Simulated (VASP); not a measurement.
# MgZn3 (Pmm2) in VASP: notebook

Runs on MgZn3. Level: PBEsol+D4. Tasks: single point.

Program: VASP 6.6.1. These are calculated values, not measurements. Logs are shortened: lines on timing, memory, paths and dates and some standing lists are left out, and cuts for length are marked.

## (1) Starting point

Symmetry: Pmm2, No. 25, orthorhombic system. The conventional cell has a = 3.966 Å, b = 3.966 Å, c = 3.966 Å, α = 90.00°, β = 90.00°, γ = 90.00°. Mg (site symmetry mm2) is surrounded by 12 Zn at 2.80 to 2.81 Å. Zn (site symmetry mm2) is surrounded by 8 Zn at 2.80 to 2.81 Å and 4 Mg at 2.80 Å. Zn (site symmetry mm2) is surrounded by 4 Mg at 2.80 Å and 8 Zn at 2.80 Å. Around Zn (site symmetry mm2) lie 4 Mg at 2.80 to 2.81 Å and 8 Zn at 2.80 to 2.81 Å.

The cell comes from a database or a generator and needn't be the stable form of this composition.

## (2) Single point, PBEsol+D4

INCAR reads:

```
SYSTEM = MgZn3
PREC     = Accurate       ! precision mode
ENCUT    = 520            ! plane-wave cutoff, eV
EDIFF    = 1E-6           ! SCF threshold, eV
ISMEAR   = 1              ! smearing method
SIGMA    = 0.15           ! smearing width, eV
LREAL    = .FALSE.        ! projectors in reciprocal space
LASPH    = .TRUE.         ! aspherical terms in the spheres
NELM     = 80             ! most SCF steps
ALGO     = Normal         ! electronic algorithm
ISIF     = 2              ! what is computed and relaxed
LWAVE    = .FALSE.        ! write WAVECAR
LCHARG   = .FALSE.        ! write CHGCAR
GGA      = PS             ! functional
IVDW     = 13             ! dispersion correction
NBANDS   = 27             ! bands
```

KPOINTS reads:

```
Automatic mesh
0
G
  5 5 5
  0 0 0
```

POSCAR reads:

```
MgZn3
1.0
    3.9662863200      0.0000000000      0.0000000000
    0.0000000000      3.9662863200      0.0000000000
    0.0000000000      0.0000000000      3.9662863200
Mg Zn
1 3
Direct
    0.0000000000      0.0000000000      0.0000000000
    0.5000000000      0.5000000000      0.0000000000
    0.5000000000      0.0000000000      0.5000000000
    0.0000000000      0.5000000000      0.4974787498
```

Potentials or basis: VASP PAW PBE potentials, release 64 (Mg, Zn).

The run is started by

```console
cat potpaw_PBE.64/Mg/POTCAR potpaw_PBE.64/Zn/POTCAR > POTCAR
mpirun -np 1 vasp_std > vasp.out
```

OUTCAR:

```text
SYSTEM = MgZn3
   PREC = Accurate
   ENCUT = 520
   EDIFF = 1E-6
   ISMEAR = 1
   LREAL = .FALSE.
   LASPH = .TRUE.
   NELM = 80
   ISIF = 2
   GGA = PS
   IVDW = 13

 ion  position               nearest neighbor table
   1  0.000  0.000  0.000-   4 2.80   4 2.80   2 2.80   3 2.80   2 2.80   3 2.80   2 2.80   3 2.80
                             3 2.80   2 2.80   4 2.81   4 2.81
   2  0.500  0.500  0.000-   4 2.80   4 2.80   1 2.80   3 2.80   1 2.80   3 2.80   3 2.80   1 2.80
                             3 2.80   1 2.80   4 2.81   4 2.81
   3  0.500  0.000  0.500-   1 2.80   2 2.80   1 2.80   2 2.80   2 2.80   2 2.80   1 2.80   1 2.80
                             4 2.80   4 2.80   4 2.80   4 2.80
   4  0.000  0.500  0.497-   1 2.80   2 2.80   1 2.80   2 2.80   3 2.80   3 2.80   3 2.80   3 2.80
                             2 2.81   1 2.81   2 2.81   1 2.81

  LATTYP: Found a simple cubic cell.
 ALAT       =     3.9662863200

  Lattice vectors:

 A1 = (   3.9662863200,   0.0000000000,   0.0000000000)
 A2 = (   0.0000000000,   3.9662863200,   0.0000000000)
 A3 = (   0.0000000000,   0.0000000000,   3.9662863200)

Analysis of symmetry for initial positions (statically):
=====================================================================
 Subroutine PRICEL returns:
 Original cell was already a primitive cell.

 Routine SETGRP: Setting up the symmetry group for a
 simple cubic supercell.

 Subroutine GETGRP returns: Found  4 space group operations
 (whereof  4 operations were pure point group operations)
 out of a pool of 48 trial point group operations.

The static configuration has the point symmetry C_2v.

Analysis of symmetry for dynamics (positions and initial velocities):
=====================================================================
 Subroutine PRICEL returns:
 Original cell was already a primitive cell.

 Routine SETGRP: Setting up the symmetry group for a
 simple cubic supercell.

 Subroutine GETGRP returns: Found  4 space group operations
 (whereof  4 operations were pure point group operations)
 out of a pool of 48 trial point group operations.

The dynamic configuration has the point symmetry C_2v.

 Subroutine INISYM returns: Found  4 space group operations
 (whereof  4 operations are pure point group operations),
 and found     1 'primitive' translations

----------------------------------------------------------------------------------------

                                     Primitive cell

  volume of cell :      62.3953

  direct lattice vectors                    reciprocal lattice vectors
     3.966286320  0.000000000  0.000000000     0.252125016  0.000000000  0.000000000
     0.000000000  3.966286320  0.000000000     0.000000000  0.252125016  0.000000000
     0.000000000  0.000000000  3.966286320     0.000000000  0.000000000  0.252125016

  length of vectors
     3.966286320  3.966286320  3.966286320     0.252125016  0.252125016  0.252125016

  position of ions in fractional coordinates (direct lattice)
     0.000000000  0.000000000  0.000000000
     0.500000000  0.500000000  0.000000000
     0.500000000  0.000000000  0.500000000
     0.000000000  0.500000000  0.497478750

  ion indices of the primitive-cell ions
   primitive index   ion index
                 1           1
                 2           2
                 3           3
                 4           4

----------------------------------------------------------------------------------------

 KPOINTS: Automatic mesh

Automatic generation of k-mesh.
 Grid dimensions read from file:
 generate k-points for:    5    5    5

 Generating k-lattice:

  Cartesian coordinates                     Fractional coordinates (reciprocal lattice)
     0.050425003  0.000000000  0.000000000     0.200000000  0.000000000  0.000000000
     0.000000000  0.050425003  0.000000000     0.000000000  0.200000000  0.000000000
     0.000000000  0.000000000  0.050425003     0.000000000  0.000000000  0.200000000

  Length of vectors
     0.050425003  0.050425003  0.050425003

  Shift w.r.t. Gamma in fractional coordinates (k-lattice)
     0.000000000  0.000000000  0.000000000

 Subroutine IBZKPT returns following result:
 ===========================================

 Found     27 irreducible k-points:

 Following reciprocal coordinates:
            Coordinates               Weight
  0.000000  0.000000  0.000000      1.000000
  0.200000  0.000000  0.000000      2.000000
  0.000000  0.200000  0.000000      2.000000
  0.000000  0.000000  0.200000      2.000000
  0.400000  0.000000  0.000000      2.000000
  0.000000  0.400000  0.000000      2.000000
[... 16 lines left out ...]
  0.200000  0.200000  0.400000      8.000000
  0.400000  0.400000  0.200000      8.000000
 [... further k-points ...]
   k-points           NKPTS =     27   k-points in BZ     NKDIM =     27   number of bands    NBANDS=     27
   number of dos      NEDOS =    301   number of ions     NIONS =      4
   total plane-waves  NPLWV =  27000
   dimension x,y,z NGX =    30 NGY =   30 NGZ =   30
   dimension x,y,z NGXF=    60 NGYF=   60 NGZF=   60
   ions per type =               1   3
   NGX,Y,Z   is equivalent  to a cutoff of  12.57, 12.57, 12.57 a.u.
   NGXF,Y,Z  is equivalent  to a cutoff of  25.15, 25.15, 25.15 a.u.
 SYSTEM =  MgZn3
   PREC   = accura    normal or accurate (medium, high low for compatibility)
   ISTART =      0    job   : 0-new  1-cont  2-samecut
   ICHARG =      2    charge: 1-file 2-atom 10-const
   ISPIN  =      1    spin polarized calculation?
   LNONCOLLINEAR =      F non collinear calculations
   LSORBIT =      F    spin-orbit coupling
   LASPH  =      T    aspherical Exc in radial PAW
   ENCUT  =  520.0 eV  38.22 Ry    6.18 a.u.   7.37  7.37  7.37*2*pi/ulx,y,z
   NELM   =     80;   NELMIN=  2; NELMDL= -5     # of ELM steps
   EDIFF  = 0.1E-05   stopping-criterion for ELM
   LREAL  =      F    real-space projection
   EDIFFG = 0.1E-04   stopping-criterion for IOM
   NSW    =      0    number of steps for IOM
   IBRION =     -1    ionic relax: 0-MD 1-quasi-New 2-CG
   NFREE  =      0    steps in history (QN), initial steepest desc. (CG)
   ISIF   =      2    stress and relaxation
   ISYM   =      2    0-nonsym 1-usesym 2-fastsym
   POTIM  = 0.5000    time-step for ionic-motion
   TEBEG  =    0.0;   TEEND  =   0.0 temperature during run
   PSTRESS=    0.0 pullay stress
   NELECT =      38.0000    total number of electrons
   NUPDOWN=      -1.0000    fix difference up-down
   EMIN   =  10.00;   EMAX   =-10.00  energy-range for DOS
   EFERMI =   0.00;   METHOD = LEGACY
   ISMEAR =     1;   SIGMA  =   0.15  broadening in eV -4-tet -1-fermi 0-gaus
   EFERMI_NEDOS =   21; number of points for ismear=-14 and -15
   IALGO  =     38    algorithm
   IMIX   =      4    mixing-type and parameters
     AMIX     =   0.40;   BMIX     =  1.00
     AMIX_MAG =   1.60;   BMIX_MAG =  1.00
  volume/ion in A,a.u.               =      15.60       105.27
  Fermi-wavevector in a.u.,A,eV,Ry     =   1.387667  2.622311 26.199652  1.925620
  Thomas-Fermi vector in A             =   2.511866
   LORBIT       =      0    0 simple, 1 ext, 2 COOP (PROOUT), +10 PAW based schemes
   GGA     = PS    functional components
   LHFCALC =     F    Hartree Fock is set to
   AEXX    =    0.0000 exact exchange contribution
   IVDW    =    13    specifies the selected vdW correction
   LEPSILON=     F    determine dielectric tensor
   LRPA    =     F    only Hartree local field effects (RPA)
 non-spin polarized calculation
 Methfessel and Paxton  Order N= 1 SIGMA  =   0.15
  energy-cutoff  :      520.00
  volume of cell :       62.40
 maximum number of plane-waves:      1743
 NGX is ok and might be reduce to    30
   NGX = 15   NGY = 15   NGZ = 15

 number of electron      38.0000076 magnetization

 Free energy of the ion-electron system (eV)
  ---------------------------------------------------
  ext. energy  EPLUGINS =         0.00000000
  ---------------------------------------------------
  free energy    TOTEN  =        -6.59017424 eV

  energy without entropy =       -6.59288161  energy(sigma->0) =       -6.59107670

 E-fermi :   3.4307     XC(G=0): -11.1299

 val. band max:        3.4264935579   @ k =   0.4000   0.4000   0.4000
 cond. band min:       3.4576392236   @ k =   0.0000   0.2000   0.2000
 fundamental gap:      0.0311456657
 Fermi energy:         3.4306557105

 k-point     1 :       0.0000    0.0000    0.0000
  band No.  band energies     occupation
      1      -6.5826      2.00000
      2      -4.8628      2.00000
      3      -4.6753      2.00000
      4      -4.6753      2.00000
      5      -4.6752      2.00000
      6      -4.6227      2.00000
[... 19 lines left out ...]
     26      12.2919      0.00000
     27      12.2920      0.00000

 k-point     2 :       0.2000    0.0000    0.0000
  band No.  band energies     occupation
      1      -6.1972      2.00000
      2      -4.7807      2.00000
      3      -4.6448      2.00000
      4      -4.6127      2.00000
      5      -4.6126      2.00000
      6      -4.6067      2.00000
[... 19 lines left out ...]
     26      10.7424      0.00000
     27      12.3301      0.00000

 k-point     3 :       0.0000    0.2000    0.0000
  band No.  band energies     occupation
      1      -6.1972      2.00000
      2      -4.7807      2.00000
      3      -4.6448      2.00000
      4      -4.6127      2.00000
      5      -4.6127      2.00000
      6      -4.6067      2.00000
[... 19 lines left out ...]
     26      10.7424      0.00000
     27      12.3302      0.00000

 k-point     4 :       0.0000    0.0000    0.2000
  band No.  band energies     occupation
      1      -6.1972      2.00000
      2      -4.7807      2.00000
      3      -4.6447      2.00000
      4      -4.6127      2.00000
      5      -4.6127      2.00000
      6      -4.6067      2.00000
[... 19 lines left out ...]
     26      10.7424      0.00000
     27      12.3300      0.00000
[... 516 lines left out ...]
      4      -4.4454      2.00000
      5      -4.4313      2.00000
      6      -4.3549      2.00000
[... 19 lines left out ...]
     26      11.3040      0.00000
     27      11.9829      0.00000

 k-point    23 :       0.2000    0.2000    0.4000
  band No.  band energies     occupation
      1      -4.8287      2.00000
      2      -4.5829      2.00000
      3      -4.5052      2.00000
      4      -4.4454      2.00000
      5      -4.4315      2.00000
      6      -4.3548      2.00000
[... 19 lines left out ...]
     26      11.3041      0.00000
     27      11.9829      0.00000

 k-point    24 :       0.4000    0.4000    0.2000
  band No.  band energies     occupation
      1      -4.6884      2.00000
      2      -4.6589      2.00000
      3      -4.5287      2.00000
      4      -4.4903      2.00000
      5      -4.3528      2.00000
      6      -4.3161      2.00000
[... 19 lines left out ...]
     26      12.9789      0.00000
     27      14.1484      0.00000

 [... further k-points ...]

------------------------ aborting loop because EDIFF is reached ----------------------------------------

  DFT-D4 for vdW energy calculation

  Edisp (eV):   -0.58549

  FORCE on cell =-STRESS in cart. coord.  units (eV):
  Direction    XX          YY          ZZ          XY          YZ          ZX
  --------------------------------------------------------------------------------------
  -------------------------------------------------------------------------------------
  Total      -0.56428    -0.56389    -0.56503     0.00000     0.00000     0.00000
  in kB     -14.48950   -14.47956   -14.50887     0.00000     0.00000     0.00000
  external pressure =      -14.49 kB  Pullay stress =        0.00 kB

 VOLUME and BASIS-vectors are now :
 -----------------------------------------------------------------------------
  energy-cutoff  :      520.00
  volume of cell :       62.40
      direct lattice vectors                 reciprocal lattice vectors
     3.966286320  0.000000000  0.000000000     0.252125016  0.000000000  0.000000000
     0.000000000  3.966286320  0.000000000     0.000000000  0.252125016  0.000000000
     0.000000000  0.000000000  3.966286320     0.000000000  0.000000000  0.252125016

 POSITION                                       TOTAL-FORCE (eV/Angst)
 -----------------------------------------------------------------------------------
      0.00000      0.00000      0.00000         0.000000      0.000000     -0.025285
      1.98314      1.98314      0.00000         0.000000      0.000000     -0.008232
      1.98314      0.00000      1.98314         0.000000      0.000000     -0.003535
      0.00000      1.98314      1.97314         0.000000      0.000000      0.037052
 -----------------------------------------------------------------------------------
    total drift:                                0.000000      0.000000      0.001754

  FREE ENERGIE OF THE ION-ELECTRON SYSTEM (eV)
  ---------------------------------------------------
  free  energy   TOTEN  =        -7.1756680600 eV

  energy  without entropy=       -7.1783754328  energy(sigma->0) =       -7.17657052
```

It took 17 s on 1 thread of Intel Xeon Platinum 8481C at 2.70GHz (Sapphire Rapids), shared host; peak memory 0.19 GiB.

Results:

* Free energy: -7.1757 eV
* Pressure: -1.4 GPa
* Largest force: 0.037 eV/Å
* Band gap on the k mesh: none (metal or under the smearing width)
* Dispersion energy per atom: -0.146 eV

Forces on the atoms (eV/Å):
```
Mg   0.000  0.000 -0.025
Zn   0.000  0.000 -0.008
Zn   0.000  0.000 -0.004
Zn   0.000  0.000  0.037
```

Caveat: the PAW data sets were made with another functional, which shifts forces and pressure a little; pairwise dispersion overbinds metals, which lowers pressure and volume.

## (3) Single point, PBEsol+D4

INCAR reads:

```
SYSTEM = MgZn3
ALGO     = Normal         ! electronic algorithm
EDIFF    = 1E-7           ! SCF threshold, eV
ENCUT    = 520            ! plane-wave cutoff, eV
GGA      = PS             ! functional
ISIF     = 2              ! what is computed and relaxed
ISMEAR   = 1              ! smearing method
IVDW     = 13             ! dispersion correction
LASPH    = .True.         ! aspherical terms in the spheres
LCHARG   = .False.        ! write CHGCAR
LREAL    = .False.        ! projectors in reciprocal space
LWAVE    = .False.        ! write WAVECAR
NBANDS   = 27             ! bands
NELM     = 60             ! most SCF steps
PREC     = Accurate       ! precision mode
SIGMA    = 0.15           ! smearing width, eV
```

KPOINTS reads:

```
k-points
0
Gamma
  5 5 5
  0 0 0
```

POSCAR, as its differences from that of step 2:

```diff
@@ -11,2 +11,2 @@
     0.5000000000      0.0000000000      0.5000000000
-    0.0000000000      0.5000000000      0.4974787498
+    0.0000000000      0.5000000000      0.5025212502
```

Potentials or basis: VASP PAW PBE potentials, release 64 (Mg, Zn).

The run is started by

```console
cat potpaw_PBE.64/Mg/POTCAR potpaw_PBE.64/Zn/POTCAR > POTCAR
mpirun -np 1 vasp_std > vasp.out
```

It took 19 s on 1 thread of Intel Xeon Platinum 8481C at 2.70GHz (Sapphire Rapids), shared host; peak memory 0.19 GiB.

Results (log left out):

```
Free energy                : -7.1757 eV
Pressure                   : -1.4 GPa
Largest force              : 0.037 eV/Å
Band gap on the k mesh     : none (metal or under the smearing width)
Dispersion energy per atom : -0.146 eV
```

Forces in eV/Å, atoms in the order of the input:
```
Mg   0.000  0.000  0.025
Zn   0.000  0.000  0.008
Zn   0.000  0.000  0.004
Zn   0.000  0.000 -0.037
```

Levels at points of the mesh, in eV from the Fermi level:
| k point | band 15 | band 16 | band 17 | band 18 | band 19 | band 20 | band 21 | band 22 | band 23 | band 24 |
| --- | --- | --- | --- | --- | --- | --- | --- | --- | --- | --- |
| (0.00, 0.00, 0.00) | -7.01 | -7.01 | -0.94 | -0.94 | -0.94 | 0.70 | 0.70 | 3.31 | 7.88 | 7.88 |

Caveat: the PAW data sets were made with another functional, which shifts forces and pressure a little; pairwise dispersion overbinds metals, which lowers pressure and volume.

## (4) Single point, PBEsol+D4

INCAR reads:

```
PREC     = Accurate       # precision mode
ENCUT    = 520            # plane-wave cutoff, eV
EDIFF    = 1E-7           # SCF threshold, eV
ISMEAR   = 1              # smearing method
SIGMA    = 0.15           # smearing width, eV
LREAL    = False          # projectors in reciprocal space
LASPH    = True           # aspherical terms in the spheres
NELM     = 80             # most SCF steps
ALGO     = Normal         # electronic algorithm
ISIF     = 2              # what is computed and relaxed
LWAVE    = False          # write WAVECAR
LCHARG   = True           # write CHGCAR
GGA      = PS             # functional
IVDW     = 13             # dispersion correction
LELF     = True           # ELF
LVHAR    = True         
NBANDS   = 27             # bands
```

KPOINTS reads:

```
Automatic mesh
0
Gamma
  5 5 5
```

POSCAR, as its differences from that of step 3:

```diff
@@ -11,2 +11,2 @@
     0.5000000000      0.0000000000      0.5000000000
-    0.0000000000      0.5000000000      0.5025212502
+    0.0000000000      0.5000000000      0.5050425003
```

The run is started by

```console
cat potpaw_PBE.64/Mg/POTCAR potpaw_PBE.64/Zn/POTCAR > POTCAR
mpirun -np 1 vasp_std > vasp.out
```

It took 20 s on 1 thread of Intel Xeon Platinum 8481C at 2.70GHz (Sapphire Rapids), shared host; peak memory 0.19 GiB.

The run converged. Its results:

```
Free energy                : -7.1751 eV
Pressure                   : -1.4 GPa
Largest force              : 0.073 eV/Å
Band gap on the k mesh     : none (metal or under the smearing width)
Dispersion energy per atom : -0.146 eV
```

Forces in eV/Å, atoms in the order of the input:
```
Mg   0.000  0.000  0.050
Zn   0.000  0.000  0.016
Zn   0.000  0.000  0.007
Zn   0.000  0.000 -0.073
```

Levels at points of the mesh, in eV from the Fermi level:
```tsv
k point	band 16	band 17	band 18	band 19	band 20	band 21	band 22	band 23
(0.00, 0.00, 0.00)	-7.01	-0.94	-0.94	-0.94	0.70	0.70	3.31	7.88
```

Caveat: the PAW data sets were made with another functional, which shifts forces and pressure a little; pairwise dispersion overbinds metals, which lowers pressure and volume.
